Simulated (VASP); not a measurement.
# SbPd (P6_3/mmc) in VASP: further runs

SbPd is run at these levels: BLYP+D3(BJ); tasks: relaxation of cell and atoms, single point.

Program: VASP 6.6.1. These are calculated values, not measurements. Logs are shortened: lines on timing, memory, paths and dates and some standing lists are left out, and cuts for length are marked.

**1. The cell of the first run**

The structure is hexagonal, space group P6_3/mmc (No. 194). The conventional cell has a = 4.075 Å, b = 4.075 Å, c = 5.591 Å, α = 90.00°, β = 90.00°, γ = 120.00°. Sb (site symmetry -6m2) has 6 Pd at 2.74 Å and 6 Sb at 3.65 Å within 3.7 Å. Pd (site symmetry -3m) has 6 Sb at 2.74 Å and 2 Pd at 2.80 Å within 3.6 Å.

**2. Relaxation of cell and atoms, BLYP+D3(BJ)**

INCAR reads:

```
SYSTEM = SbPd
AGGAC    = 1.0          
AGGAX    = 1.0          
ALDAC    = 0.0          
ALDAX    = 1.0          
ALGO     = Normal         ! electronic algorithm
EDIFF    = 1E-7           ! SCF threshold, eV
EDIFFG   = -0.01          ! ionic threshold
ENCUT    = 500            ! plane-wave cutoff, eV
GGA      = B5             ! functional
GGA_COMPAT= .FALSE.      
IBRION   = 2              ! ionic algorithm
ISIF     = 3              ! what is computed and relaxed
ISMEAR   = 1              ! smearing method
IVDW     = 12             ! dispersion correction
LASPH    = .TRUE.         ! aspherical terms in the spheres
LCHARG   = .FALSE.        ! write CHGCAR
LREAL    = .FALSE.        ! projectors in reciprocal space
LWAVE    = .FALSE.        ! write WAVECAR
NELM     = 120            ! most SCF steps
NELMIN   = 4            
NSW      = 100            ! ionic steps
PREC     = Accurate       ! precision mode
SIGMA    = 0.15           ! smearing width, eV
VDW_A1   = 0.4298       
VDW_A2   = 4.2359       
VDW_S6   = 1.0          
VDW_S8   = 2.6996
```

KPOINTS reads:

```
k-points
0
G
  7 7 4
  0 0 0
```

POSCAR reads:

```
SbPd
1.0
    4.0753000000      0.0000000000      0.0000000000
   -2.0376500000      3.5293130000      0.0000000000
    0.0000000000      0.0000000000      5.5910000000
Sb Pd
2 2
Direct
    0.3333333333      0.6666666667      0.2500000000
    0.6666666667      0.3333333333      0.7500000000
    0.0000000000      0.0000000000      0.0000000000
    0.0000000000      0.0000000000      0.5000000000
```

Potentials or basis: VASP PAW PBE potentials, release 64 (Sb, Pd).

Command:

```console
> cat potpaw_PBE.64/Sb/POTCAR potpaw_PBE.64/Pd/POTCAR > POTCAR
> mpirun -np 1 vasp_std > vasp.out
```

OUTCAR:

```text
SYSTEM = SbPd
   EDIFF = 1E-7
   EDIFFG = -0.01
   ENCUT = 500
   GGA = B5
   IBRION = 2
   ISIF = 3
   ISMEAR = 1
   IVDW = 12
   LASPH = .TRUE.
   LREAL = .FALSE.
   NELM = 120
   NELMIN = 4
   NSW = 100
   PREC = Accurate
 IVDW          = 12

 ion  position               nearest neighbor table
   1  0.333  0.667  0.250-   3 2.74   4 2.74   3 2.74   4 2.74   3 2.74   4 2.74   2 3.65   2 3.65
                             2 3.65   2 3.65   2 3.65   2 3.65
   2  0.667  0.333  0.750-   3 2.74   4 2.74   3 2.74   4 2.74   3 2.74   4 2.74   1 3.65   1 3.65
                             1 3.65   1 3.65   1 3.65   1 3.65
   3  0.000  0.000  0.000-   1 2.74   2 2.74   2 2.74   1 2.74   2 2.74   1 2.74   4 2.80   4 2.80

   4  0.000  0.000  0.500-   1 2.74   2 2.74   2 2.74   1 2.74   2 2.74   1 2.74   3 2.80   3 2.80

  LATTYP: Found a hexagonal cell.
 ALAT       =     4.0753000000
 C/A-ratio  =     1.3719235394

  Lattice vectors:

 A1 = (   4.0753000000,   0.0000000000,   0.0000000000)
 A2 = (  -2.0376500000,   3.5293130000,   0.0000000000)
 A3 = (   0.0000000000,   0.0000000000,   5.5910000000)

Analysis of symmetry for initial positions (statically):
=====================================================================
 Subroutine PRICEL returns:
 Original cell was already a primitive cell.

 Routine SETGRP: Setting up the symmetry group for a
 hexagonal supercell.

 Subroutine GETGRP returns: Found 24 space group operations
 (whereof 12 operations were pure point group operations)
 out of a pool of 24 trial point group operations.

The static configuration has the point symmetry D_3d.
 The point group associated with its full space group is D_6h.

Analysis of symmetry for dynamics (positions and initial velocities):
=====================================================================
 Subroutine PRICEL returns:
 Original cell was already a primitive cell.

 Routine SETGRP: Setting up the symmetry group for a
 hexagonal supercell.

 Subroutine GETGRP returns: Found 24 space group operations
 (whereof 12 operations were pure point group operations)
 out of a pool of 24 trial point group operations.

The dynamic configuration has the point symmetry D_3d.
 The point group associated with its full space group is D_6h.

 Subroutine INISYM returns: Found 24 space group operations
 (whereof 12 operations are pure point group operations),
 and found     1 'primitive' translations

----------------------------------------------------------------------------------------

                                     Primitive cell

  volume of cell :      80.4154

  direct lattice vectors                    reciprocal lattice vectors
     4.075300000  0.000000000  0.000000000     0.245380708  0.141670631  0.000000000
    -2.037650000  3.529313000  0.000000000     0.000000000  0.283341262  0.000000000
     0.000000000  0.000000000  5.591000000     0.000000000  0.000000000  0.178858880

  length of vectors
     4.075300000  4.075299716  5.591000000     0.283341242  0.283341262  0.178858880

  position of ions in fractional coordinates (direct lattice)
     0.333333333  0.666666667  0.250000000
     0.666666667  0.333333333  0.750000000
     0.000000000  0.000000000  0.000000000
     0.000000000  0.000000000  0.500000000

  ion indices of the primitive-cell ions
   primitive index   ion index
                 1           1
                 2           2
                 3           3
                 4           4

----------------------------------------------------------------------------------------

 KPOINTS: k-points

Automatic generation of k-mesh.
 Grid dimensions read from file:
 generate k-points for:    7    7    4

 Generating k-lattice:

  Cartesian coordinates                     Fractional coordinates (reciprocal lattice)
     0.035054387  0.020238662  0.000000000     0.142857143  0.000000000  0.000000000
     0.000000000  0.040477323  0.000000000     0.000000000  0.142857143  0.000000000
     0.000000000  0.000000000  0.044714720     0.000000000  0.000000000  0.250000000

  Length of vectors
     0.040477320  0.040477323  0.044714720

  Shift w.r.t. Gamma in fractional coordinates (k-lattice)
     0.000000000  0.000000000  0.000000000

 Subroutine IBZKPT returns following result:
 ===========================================

 Found     24 irreducible k-points:

 Following reciprocal coordinates:
            Coordinates               Weight
  0.000000  0.000000  0.000000      1.000000
  0.142857  0.000000  0.000000      6.000000
  0.285714  0.000000  0.000000      6.000000
  0.428571  0.000000  0.000000      6.000000
  0.142857  0.142857  0.000000      6.000000
  0.285714  0.142857  0.000000     12.000000
[... 16 lines left out ...]
  0.428571  0.142857  0.500000      6.000000
  0.285714  0.285714  0.500000      6.000000
   k-points           NKPTS =     24   k-points in BZ     NKDIM =     24   number of bands    NBANDS=     19
   number of dos      NEDOS =    301   number of ions     NIONS =      4
   total plane-waves  NPLWV =  37800
   dimension x,y,z NGX =    30 NGY =   30 NGZ =   42
   dimension x,y,z NGXF=    60 NGYF=   60 NGZF=   84
   ions per type =               2   2
   NGX,Y,Z   is equivalent  to a cutoff of  12.24, 12.24, 12.49 a.u.
   NGXF,Y,Z  is equivalent  to a cutoff of  24.48, 24.48, 24.98 a.u.
 SYSTEM =  SbPd
   PREC   = accura    normal or accurate (medium, high low for compatibility)
   ISTART =      0    job   : 0-new  1-cont  2-samecut
   ICHARG =      2    charge: 1-file 2-atom 10-const
   ISPIN  =      1    spin polarized calculation?
   LNONCOLLINEAR =      F non collinear calculations
   LSORBIT =      F    spin-orbit coupling
   LASPH  =      T    aspherical Exc in radial PAW
   ENCUT  =  500.0 eV  36.75 Ry    6.06 a.u.   7.43  7.43 10.19*2*pi/ulx,y,z
   NELM   =    120;   NELMIN=  4; NELMDL= -5     # of ELM steps
   EDIFF  = 0.1E-06   stopping-criterion for ELM
   LREAL  =      F    real-space projection
   EDIFFG = -.1E-01   stopping-criterion for IOM
   NSW    =    100    number of steps for IOM
   IBRION =      2    ionic relax: 0-MD 1-quasi-New 2-CG
   NFREE  =      1    steps in history (QN), initial steepest desc. (CG)
   ISIF   =      3    stress and relaxation
   ISYM   =      2    0-nonsym 1-usesym 2-fastsym
   POTIM  = 0.5000    time-step for ionic-motion
   TEBEG  =    0.0;   TEEND  =   0.0 temperature during run
   PSTRESS=    0.0 pullay stress
   NELECT =      30.0000    total number of electrons
   NUPDOWN=      -1.0000    fix difference up-down
   EMIN   =  10.00;   EMAX   =-10.00  energy-range for DOS
   EFERMI =   0.00;   METHOD = LEGACY
   ISMEAR =     1;   SIGMA  =   0.15  broadening in eV -4-tet -1-fermi 0-gaus
   EFERMI_NEDOS =   21; number of points for ismear=-14 and -15
   IALGO  =     38    algorithm
   IMIX   =      4    mixing-type and parameters
     AMIX     =   0.40;   BMIX     =  1.00
     AMIX_MAG =   1.60;   BMIX_MAG =  1.00
  volume/ion in A,a.u.               =      20.10       135.67
  Fermi-wavevector in a.u.,A,eV,Ry     =   1.178516  2.227072 18.897133  1.388900
  Thomas-Fermi vector in A             =   2.314844
   LORBIT       =      0    0 simple, 1 ext, 2 COOP (PROOUT), +10 PAW based schemes
   GGA     = B5    functional components
   LHFCALC =     F    Hartree Fock is set to
   AEXX    =    0.0000 exact exchange contribution
   IVDW    =    12    specifies the selected vdW correction
   LEPSILON=     F    determine dielectric tensor
   LRPA    =     F    only Hartree local field effects (RPA)
 conjugate gradient relaxation of ions
 non-spin polarized calculation
 Methfessel and Paxton  Order N= 1 SIGMA  =   0.15
  energy-cutoff  :      500.00
  volume of cell :       80.42
 maximum number of plane-waves:      2079
 NGX is ok and might be reduce to    30
   NGX = 15   NGY = 15   NGZ = 21

--------------------------------------- Ionic step        1  -------------------------------------------

 number of electron      30.0000001 magnetization

 Free energy of the ion-electron system (eV)
  ---------------------------------------------------
  ext. energy  EPLUGINS =         0.00000000
  ---------------------------------------------------
  free energy    TOTEN  =       -16.67898851 eV

  energy without entropy =      -16.67165945  energy(sigma->0) =      -16.67654549

 E-fermi :  10.1499     XC(G=0): -10.6710

 val. band max:       10.1441016024   @ k =   0.1429   0.0000   0.2500
 cond. band min:      10.1545519522   @ k =   0.1429   0.1429   0.5000
 fundamental gap:      0.0104503497
 Fermi energy:        10.1498507159

 k-point     1 :       0.0000    0.0000    0.0000
  band No.  band energies     occupation
      1      -1.9651      2.00000
      2       1.3309      2.00000
      3       4.0406      2.00000
      4       4.8929      2.00000
      5       4.8929      2.00000
      6       5.3740      2.00000
[... 11 lines left out ...]
     18      13.3394      0.00000
     19      13.5791      0.00000
[... 656 lines left out ...]
 POSITION                                       TOTAL-FORCE (eV/Angst)
 -----------------------------------------------------------------------------------
     -0.00000      2.36325      1.41453         0.000000      0.000000     -0.000000
      2.04664      1.18163      4.24359        -0.000000     -0.000000      0.000000
      4.09328     -0.00000      0.00000         0.000000     -0.000000      0.000000
      4.09328     -0.00000      2.82906         0.000000      0.000000      0.000000
 -----------------------------------------------------------------------------------
    total drift:                               -0.000000      0.000000     -0.000000

  FREE ENERGIE OF THE ION-ELECTRON SYSTEM (eV)
  ---------------------------------------------------
  free  energy   TOTEN  =       -22.2218691922 eV

  energy  without entropy=      -22.2157250578  energy(sigma->0) =      -22.21982115

--------------------------------------- Ionic step        5  -------------------------------------------

 number of electron      30.0000000 magnetization

 Free energy of the ion-electron system (eV)
  ---------------------------------------------------
  ext. energy  EPLUGINS =         0.00000000
  ---------------------------------------------------
  free energy    TOTEN  =       -16.80859121 eV

  energy without entropy =      -16.80227562  energy(sigma->0) =      -16.80648601

 E-fermi :   9.8307     XC(G=0): -10.5706

 val. band max:        9.7783657785   @ k =   0.2857   0.0000   0.2500
 cond. band min:       9.8320522128   @ k =   0.1429   0.0000   0.2500
 fundamental gap:      0.0536864343
 Fermi energy:         9.8306964211

 k-point     1 :       0.0000    0.0000    0.0000
  band No.  band energies     occupation
      1      -2.1182      2.00000
      2       1.0051      2.00000
      3       3.8437      2.00000
      4       4.7420      2.00000
      5       4.7420      2.00000
      6       5.2373      2.00000
[... 11 lines left out ...]
     18      12.9999      0.00000
     19      13.3453      0.00000
[... 530 lines left out ...]
 POSITION                                       TOTAL-FORCE (eV/Angst)
 -----------------------------------------------------------------------------------
     -0.00000      2.35941      1.41849         0.000000      0.000000      0.000000
      2.04331      1.17970      4.25548        -0.000000     -0.000000      0.000000
     -0.00000      0.00000     -0.00000        -0.000000     -0.000000      0.000000
      0.00000      0.00000      2.83698        -0.000000      0.000000      0.000000
 -----------------------------------------------------------------------------------
    total drift:                               -0.000000      0.000000     -0.000000

  FREE ENERGIE OF THE ION-ELECTRON SYSTEM (eV)
  ---------------------------------------------------
  free  energy   TOTEN  =       -22.2221606990 eV

  energy  without entropy=      -22.2158451090  energy(sigma->0) =      -22.22005550

 reached required accuracy - stopping structural energy minimisation
```

Run time: 4.8 min. Hardware: 1 thread of Intel Xeon 8481C, shared host; peak memory 0.22 GiB.

Results:

```
Free energy                           : -22.2222 eV
Relaxed volume                        : 20.52 Å³/atom
Relaxed cell                          : a = 4.087 Å, b = 4.087 Å, c = 5.674 Å, α = 90.00°, β = 90.00°, γ = 120.00°
Space group after relaxing (to 0.1 Å) : P6_3/mmc (No. 194)
Energy gained by relaxing             : 3.6 meV/atom
Ionic steps                           : 5
Pressure after relaxing               : 0.0 GPa
Band gap on the k mesh                : zero (bands 15 and 16 overlap by 3.76 eV)
Dispersion energy per atom            : -1.353 eV
```

Step by step:
| step | energy change (eV) | largest force (eV/Å) | pressure (GPa) | volume (Å³) |
| --- | --- | --- | --- | --- |
| 1 | 0.0000 | 0.0000 | 2.43 | 80.42 |
| 2 | 0.0014 | 0.0000 | -2.48 | 84.01 |
| 3 | -0.0133 | 0.0000 | -0.09 | 82.14 |
| 4 | -0.0141 | 0.0000 | -0.05 | 82.10 |
| 5 | -0.0144 | 0.0000 | -0.01 | 82.06 |

Final structure:
```yaml
crystal:
  lattice:
    - [4.08661, 0.00000, 0.00000]
    - [-2.04331, 3.53911, 0.00000]
    - [0.00000, 0.00000, 5.67397]
  atoms:
    - { symbol: Sb, position: [0.33333, 0.66667, 0.25000] }
    - { symbol: Sb, position: [0.66667, 0.33333, 0.75000] }
    - { symbol: Pd, position: [0.00000, 0.00000, 0.00000] }
    - { symbol: Pd, position: [0.00000, 0.00000, 0.50000] }
```

Levels at points of the mesh, in eV from the Fermi level:
```
           k point  band 11  band 12  band 13  band 14  band 15  band 16  band 17  band 18  band 19
(0.00, 0.00, 0.00)    -2.36    -2.36    -0.19     0.64     0.64     2.49     3.17     3.17     3.51
(0.00, 0.00, 0.50)    -3.23    -3.23    -0.57    -0.57     2.29     2.29     2.29     2.29     5.61
```

Caveat: the dispersion term is far too large for a dense solid, which distorts pressure and volume; the PAW data sets were made with another functional, which shifts forces and pressure a little; spin-orbit coupling is left out, which moves the levels of the heavy elements.

**3. Single point, BLYP+D3(BJ)**

This run uses another cell than the first one, of 20.47 Å³/atom.

INCAR reads:

```
  AGGAC = 1.0
  AGGAX = 1.0
  ALDAC = 0.0
  ALDAX = 1.0
  ALGO = Normal
  EDIFF = 1E-6
  ENCUT = 500
  GGA = B5
  GGA_COMPAT = False
  ISIF = 2
  ISMEAR = 1
  IVDW = 12
  LASPH = True
  LCHARG = False
  LREAL = False
  LWAVE = False
  NBANDS = 23
  NELM = 120
  PREC = Accurate
  SIGMA = 0.15
  VDW_A1 = 0.4298
  VDW_A2 = 4.2359
  VDW_S6 = 1.0
  VDW_S8 = 2.6996
```

KPOINTS reads:

```
k-points
0
Gamma
  7 7 4
```

POSCAR reads:

```
SbPd
1.0
    4.0850635093      0.0000000000      0.0000000000
   -2.0425317547      3.5377687751      0.0000000000
    0.0000000000      0.0000000000      5.6664417973
Sb Pd
2 2
Direct
    0.3333333333      0.6666666667      0.2500000000
    0.6666666667      0.3333333333      0.7500000000
    0.0000000000      0.0000000000      0.0000000000
    0.0000000000      0.0000000000      0.5000000000
```

Potentials or basis: VASP PAW PBE potentials, release 64 (Sb, Pd).

Command:

```console
> cat potpaw_PBE.64/Sb/POTCAR potpaw_PBE.64/Pd/POTCAR > POTCAR
> mpirun -np 1 vasp_std > vasp.out
```

OUTCAR:

```text
EDIFF = 1E-6
   ENCUT = 500
   GGA = B5
   ISIF = 2
   ISMEAR = 1
   IVDW = 12
   LASPH = True
   LREAL = False
   NELM = 120
   PREC = Accurate
 IVDW          = 12

 ion  position               nearest neighbor table
   1  0.333  0.667  0.250-   3 2.75   4 2.75   3 2.75   4 2.75   3 2.75   4 2.75   2 3.69   2 3.69
                             2 3.69   2 3.69   2 3.69   2 3.69
   2  0.667  0.333  0.750-   3 2.75   4 2.75   3 2.75   4 2.75   3 2.75   4 2.75   1 3.69   1 3.69
                             1 3.69   1 3.69   1 3.69   1 3.69
[... 832 lines left out ...]
  Direction    XX          YY          ZZ          XY          YZ          ZX
  --------------------------------------------------------------------------------------
  -------------------------------------------------------------------------------------
  Total       0.10444     0.10444     0.14899    -0.00000     0.00000    -0.00000
  in kB       2.04339     2.04339     2.91499    -0.00000     0.00000    -0.00000
  external pressure =        2.33 kB  Pullay stress =        0.00 kB

 VOLUME and BASIS-vectors are now :
 -----------------------------------------------------------------------------
  energy-cutoff  :      500.00
  volume of cell :       81.89
      direct lattice vectors                 reciprocal lattice vectors
     4.085063509  0.000000000  0.000000000     0.244794236  0.141332018  0.000000000
    -2.042531755  3.537768775  0.000000000     0.000000000  0.282664036  0.000000000
     0.000000000  0.000000000  5.666441797     0.000000000  0.000000000  0.176477591

 POSITION                                       TOTAL-FORCE (eV/Angst)
 -----------------------------------------------------------------------------------
     -0.00000      2.35851      1.41661         0.000000      0.000000      0.000000
      2.04253      1.17926      4.24983        -0.000000     -0.000000      0.000000
      0.00000      0.00000      0.00000         0.000000      0.000000      0.000000
      0.00000      0.00000      2.83322        -0.000000      0.000000      0.000000
 -----------------------------------------------------------------------------------
    total drift:                               -0.000000      0.000000     -0.000000

  FREE ENERGIE OF THE ION-ELECTRON SYSTEM (eV)
  ---------------------------------------------------
  free  energy   TOTEN  =       -22.2222179570 eV

  energy  without entropy=      -22.2158497862  energy(sigma->0) =      -22.22009523
```

Run time: 82 s. Hardware: 1 thread of Intel Xeon 8481C, shared host; peak memory 0.21 GiB.

Results:

* Free energy: -22.2222 eV
* Pressure: 0.2 GPa
* Band gap on the k mesh: zero (bands 15 and 16 overlap by 3.77 eV)
* Dispersion energy per atom: -1.356 eV

Levels at points of the mesh, in eV from the Fermi level:
```tsv
k point	band 11	band 12	band 13	band 14	band 15	band 16	band 17	band 18	band 19	band 20
(0.00, 0.00, 0.00)	-2.37	-2.37	-0.19	0.64	0.64	2.50	3.17	3.17	3.51	5.44
(0.00, 0.00, 0.50)	-3.24	-3.24	-0.57	-0.57	2.29	2.29	2.29	2.29	5.62	5.62
```

Caveat: the dispersion term is far too large for a dense solid, which distorts pressure and volume; the PAW data sets were made with another functional, which shifts forces and pressure a little; spin-orbit coupling is left out, which moves the levels of the heavy elements.

The gap in the log of VASP goes by the Fermi energy; the results here count the filled bands.